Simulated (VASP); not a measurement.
# Rb2ScTlBr6 (Fm-3m) in VASP: single point with r2SCAN

Aim: the single point of Rb2ScTlBr6 with r2SCAN.

All numbers are computed with VASP 6.6.1; they aren't measurements. Logs are shortened: lines on timing, memory, paths and dates and some standing lists are left out, and cuts for length are marked.

### Step 1. The cell of the first run

It takes space group Fm-3m (No. 225, cubic). Conventional cell: a = 11.684 Å, b = 11.684 Å, c = 11.684 Å, α = 90.00°, β = 90.00°, γ = 90.00°. Within 5.4 Å of Rb (site symmetry -43m) lie 12 Br at 4.14 Å and 4 Tl at 5.06 Å and 4 Sc at 5.06 Å. Within 3.5 Å of Sc (site symmetry m-3m) lie 6 Br at 2.66 Å. Within 4.2 Å of Tl (site symmetry m-3m) lie 6 Br at 3.18 Å. Br (site symmetry 4mm) has 1 Sc at 2.66 Å and 1 Tl at 3.18 Å within 3.5 Å.

### Step 2. Single point, r2SCAN

POSCAR reads:

```
Rb2ScTlBr6
1.0
    0.0000000000      5.8422440000      5.8422440000
    5.8422440000      0.0000000000      5.8422440000
    5.8422440000      5.8422440000      0.0000000000
Rb Sc Tl Br
2 1 1 6
Direct
    0.7500000000      0.7500000000      0.7500000000
    0.2500000000      0.2500000000      0.2500000000
    0.0000000000      0.0000000000      0.0000000000
    0.5000000000      0.5000000000      0.5000000000
    0.7721460000      0.2278540000      0.2278540000
    0.2278540000      0.2278540000      0.7721460000
    0.2278540000      0.7721460000      0.7721460000
    0.2278540000      0.7721460000      0.2278540000
    0.7721460000      0.2278540000      0.7721460000
    0.7721460000      0.7721460000      0.2278540000
```

INCAR.step1 reads:

```
ALGO = Normal
EDIFF = 1E-4
ENCUT = 520
GGA = PE
ISMEAR = 0
LASPH = T
LCHARG = F
LREAL = F
LWAVE = T
NBANDS = 53
NELM = 60
PREC = Accurate
SIGMA = 0.01
```

INCAR.step2 reads:

```
ALGO = Normal
EDIFF = 1E-7
ENCUT = 520
ISIF = 2
ISMEAR = 0
ISTART = 1
LASPH = T
LCHARG = T
LELF = T
LMIXTAU = T
LREAL = F
LVHAR = T
LWAVE = F
METAGGA = R2SCAN
NBANDS = 53
NELM = 60
PREC = Accurate
SIGMA = 0.01
```

KPOINTS reads:

```
k-points
0
Gamma
  3 3 3
```

Potentials or basis: VASP PAW PBE potentials, release 64 (Rb_sv, Sc_sv, Tl_d, Br).

Command:

```sh
> cat potpaw_PBE.64/Rb_sv/POTCAR potpaw_PBE.64/Sc_sv/POTCAR potpaw_PBE.64/Tl_d/POTCAR potpaw_PBE.64/Br/POTCAR > POTCAR
> cp INCAR.step1 INCAR
> mpirun -np 1 vasp_std > vasp.out
> cp INCAR.step2 INCAR
> mpirun -np 1 vasp_std > vasp.out
```

OUTCAR:

```text
EDIFF = 1E-7
   ENCUT = 520
   ISIF = 2
   ISMEAR = 0
   ISTART = 1
   LASPH = T
   LREAL = F
   METAGGA = R2SCAN
   NELM = 60
   PREC = Accurate

 ion  position               nearest neighbor table
   1  0.750  0.750  0.750-   7 4.14   9 4.14  10 4.14   5 4.14   8 4.14  10 4.14   5 4.14   6 4.14
                             9 4.14   6 4.14   7 4.14   8 4.14
   2  0.250  0.250  0.250-   5 4.14   9 4.14  10 4.14   7 4.14   8 4.14  10 4.14   6 4.14   7 4.14
                             9 4.14   5 4.14   6 4.14   8 4.14
   3  0.000  0.000  0.000-   5 2.66   6 2.66   7 2.66   8 2.66   9 2.66  10 2.66
   4  0.500  0.500  0.500-   5 3.18   6 3.18   7 3.18   8 3.18   9 3.18  10 3.18
   5  0.772  0.228  0.228-   3 2.66   4 3.18   2 4.14   1 4.14   1 4.14   2 4.14
   6  0.228  0.228  0.772-   3 2.66   4 3.18   2 4.14   1 4.14   1 4.14   2 4.14
   7  0.228  0.772  0.772-   3 2.66   4 3.18   1 4.14   1 4.14   2 4.14   2 4.14
   8  0.228  0.772  0.228-   3 2.66   4 3.18   2 4.14   1 4.14   1 4.14   2 4.14
   9  0.772  0.228  0.772-   3 2.66   4 3.18   1 4.14   1 4.14   2 4.14   2 4.14
  10  0.772  0.772  0.228-   3 2.66   4 3.18   1 4.14   1 4.14   2 4.14   2 4.14

  LATTYP: Found a face centered cubic cell.
 ALAT       =    11.6844880000

  Lattice vectors:

 A1 = (   0.0000000000,   5.8422440000,   5.8422440000)
 A2 = (   5.8422440000,   0.0000000000,   5.8422440000)
 A3 = (   5.8422440000,   5.8422440000,   0.0000000000)

Analysis of symmetry for initial positions (statically):
=====================================================================
 Subroutine PRICEL returns:
 Original cell was already a primitive cell.

 Routine SETGRP: Setting up the symmetry group for a
 face centered cubic supercell.

 Subroutine GETGRP returns: Found 48 space group operations
[... 9 lines left out ...]

 Routine SETGRP: Setting up the symmetry group for a
 face centered cubic supercell.

 Subroutine GETGRP returns: Found 48 space group operations
 (whereof 48 operations were pure point group operations)
 out of a pool of 48 trial point group operations.

The dynamic configuration has the point symmetry O_h .

 Subroutine INISYM returns: Found 48 space group operations
 (whereof 48 operations are pure point group operations),
 and found     1 'primitive' translations

----------------------------------------------------------------------------------------
[... 94 lines left out ...]
   ISIF   =      2    stress and relaxation
   ISYM   =      2    0-nonsym 1-usesym 2-fastsym
   POTIM  = 0.5000    time-step for ionic-motion
   TEBEG  =    0.0;   TEEND  =   0.0 temperature during run
   PSTRESS=    0.0 pullay stress
   NELECT =      84.0000    total number of electrons
   NUPDOWN=      -1.0000    fix difference up-down
   EMIN   =  10.00;   EMAX   =-10.00  energy-range for DOS
   EFERMI =   0.00;   METHOD = LEGACY
   ISMEAR =     0;   SIGMA  =   0.01  broadening in eV -4-tet -1-fermi 0-gaus
   EFERMI_NEDOS =   21; number of points for ismear=-14 and -15
   IALGO  =     38    algorithm
   IMIX   =      4    mixing-type and parameters
     AMIX     =   0.40;   BMIX     =  1.00
     AMIX_MAG =   1.60;   BMIX_MAG =  1.00
  volume/ion in A,a.u.               =      39.88       269.13
  Fermi-wavevector in a.u.,A,eV,Ry     =   0.974043  1.840675 12.908667  0.948760
  Thomas-Fermi vector in A             =   2.104471
   LORBIT       =      0    0 simple, 1 ext, 2 COOP (PROOUT), +10 PAW based schemes
   METAGGA = R2SCAN    functional components
   LHFCALC =     F    Hartree Fock is set to
   AEXX    =    0.0000 exact exchange contribution
   IVDW    =     0    specifies the selected vdW correction
   LEPSILON=     F    determine dielectric tensor
   LRPA    =     F    only Hartree local field effects (RPA)
 non-spin polarized calculation
 Gauss-broadening in eV      SIGMA  =   0.01
  energy-cutoff  :      520.00
  volume of cell :      398.81
 maximum number of plane-waves:     10777
 NGX is ok and might be reduce to    64
   NGX = 31   NGY = 31   NGZ = 31

 number of electron      83.9999988 magnetization

 Free energy of the ion-electron system (eV)
  ---------------------------------------------------
  ext. energy  EPLUGINS =         0.00000000
  ---------------------------------------------------
  free energy    TOTEN  =      -189.61657971 eV

  energy without entropy =     -189.61657971  energy(sigma->0) =     -189.61657971

 E-fermi :  -0.9654     XC(G=0):  -7.6397

 val. band max:       -1.1344530081   @ k =   0.3333   0.0000   0.0000
 cond. band min:       2.3867940628   @ k =   0.3333   0.0000   0.0000
 fundamental gap:      3.5212470710
 Fermi energy:        -0.9653547624

 k-point     1 :       0.0000    0.0000    0.0000
  band No.  band energies     occupation
      1     -52.0917      2.00000
      2     -29.7106      2.00000
      3     -29.7106      2.00000
      4     -29.7105      2.00000
      5     -27.6832      2.00000
      6     -27.6828      2.00000
[... 213 lines left out ...]
     52       5.4822      0.00000
     53       5.8583      0.00000

------------------------ aborting loop because EDIFF is reached ----------------------------------------

  FORCE on cell =-STRESS in cart. coord.  units (eV):
  Direction    XX          YY          ZZ          XY          YZ          ZX
  --------------------------------------------------------------------------------------
  -------------------------------------------------------------------------------------
  Total       -1.4774074     -1.4774074     -1.4774074      0.0000000     -0.0000000      0.0000000
  in kB       -5.9352876     -5.9352876     -5.9352876      0.0000000     -0.0000000      0.0000000
  external PRESSURE =      -5.9352876 kB  Pullay stress =       0.0000000 kB

 VOLUME and BASIS-vectors are now :
 -----------------------------------------------------------------------------
  energy-cutoff  :      520.00
  volume of cell :      398.81
      direct lattice vectors                 reciprocal lattice vectors
     0.000000000  5.842244000  5.842244000    -0.085583553  0.085583553  0.085583553
     5.842244000  0.000000000  5.842244000     0.085583553 -0.085583553  0.085583553
     5.842244000  5.842244000  0.000000000     0.085583553  0.085583553 -0.085583553

 POSITION                                       TOTAL-FORCE (eV/Angst)
 -----------------------------------------------------------------------------------
      8.76337      8.76337      8.76337        -0.000000      0.000000     -0.000000
      2.92112      2.92112      2.92112        -0.000000      0.000000     -0.000000
      0.00000      0.00000      0.00000        -0.000000      0.000000     -0.000000
      5.84224      5.84224      5.84224        -0.000000      0.000000     -0.000000
      2.66236      5.84224      5.84224        -0.034541      0.000000     -0.000000
      5.84224      5.84224      2.66236        -0.000000      0.000000     -0.034541
      9.02213      5.84224      5.84224         0.034541      0.000000     -0.000000
      5.84224      2.66236      5.84224        -0.000000     -0.034541     -0.000000
      5.84224      9.02213      5.84224        -0.000000      0.034541     -0.000000
      5.84224      5.84224      9.02213        -0.000000      0.000000      0.034541
 -----------------------------------------------------------------------------------
    total drift:                                0.000000      0.000000      0.000000

  FREE ENERGIE OF THE ION-ELECTRON SYSTEM (eV)
  ---------------------------------------------------
  free  energy   TOTEN  =      -189.6165797071 eV

  energy  without entropy=     -189.6165797071  energy(sigma->0) =     -189.61657971
```

OSZICAR.step1:

```text
N       E                     dE             d eps       ncg     rms          rms(c)
DAV:   1     0.763706303564E+03    0.76371E+03   -0.34410E+04   432   0.136E+03
DAV:   2     0.443852911468E+02   -0.71932E+03   -0.70429E+03   536   0.315E+02
DAV:   3    -0.356022354559E+02   -0.79988E+02   -0.79600E+02   608   0.116E+02
DAV:   4    -0.386935623670E+02   -0.30913E+01   -0.30828E+01   568   0.224E+01
DAV:   5    -0.388524494791E+02   -0.15889E+00   -0.15883E+00   696   0.508E+00    0.931E+00
DAV:   6    -0.360773279687E+02    0.27751E+01   -0.61889E+00   632   0.131E+01    0.436E+00
DAV:   7    -0.359212961257E+02    0.15603E+00   -0.87859E-01   608   0.313E+00    0.219E+00
DAV:   8    -0.359039450687E+02    0.17351E-01   -0.17568E-01   598   0.180E+00    0.593E-01
DAV:   9    -0.359068445626E+02   -0.28995E-02   -0.51671E-02   552   0.135E+00    0.418E-01
DAV:  10    -0.359065393047E+02    0.30526E-03   -0.16936E-02   582   0.996E-01    0.207E-01
DAV:  11    -0.359058646523E+02    0.67465E-03   -0.71240E-03   587   0.602E-01    0.982E-02
DAV:  12    -0.359058682677E+02   -0.36154E-05   -0.51427E-04   481   0.882E-02
   1 F= -.35905868E+02 E0= -.35905868E+02  d E =-.216997E-86
```

Run time: 21 min. Hardware: 1 thread of AMD EPYC, shared host; peak memory 0.66 GiB.

Results:

```yaml
Free_energy: -189.6166 eV
Pressure: -0.6 GPa
Largest_force: 0.035 eV/Å
Band_gap_on_the_k_mesh: 3.52 eV, direct
```

Forces in eV/Å, atoms in the order of the input:
```
Rb   0.000  0.000  0.000
Rb   0.000  0.000  0.000
Sc   0.000  0.000  0.000
Tl   0.000  0.000  0.000
Br  -0.035  0.000  0.000
Br   0.000  0.000 -0.035
Br   0.035  0.000  0.000
Br   0.000 -0.035  0.000
Br   0.000  0.035  0.000
Br   0.000  0.000  0.035
```

Caveat: the PAW data sets were made with another functional, which shifts forces and pressure a little; spin-orbit coupling is left out, which moves the levels of the heavy elements. A k mesh can miss the band edges.
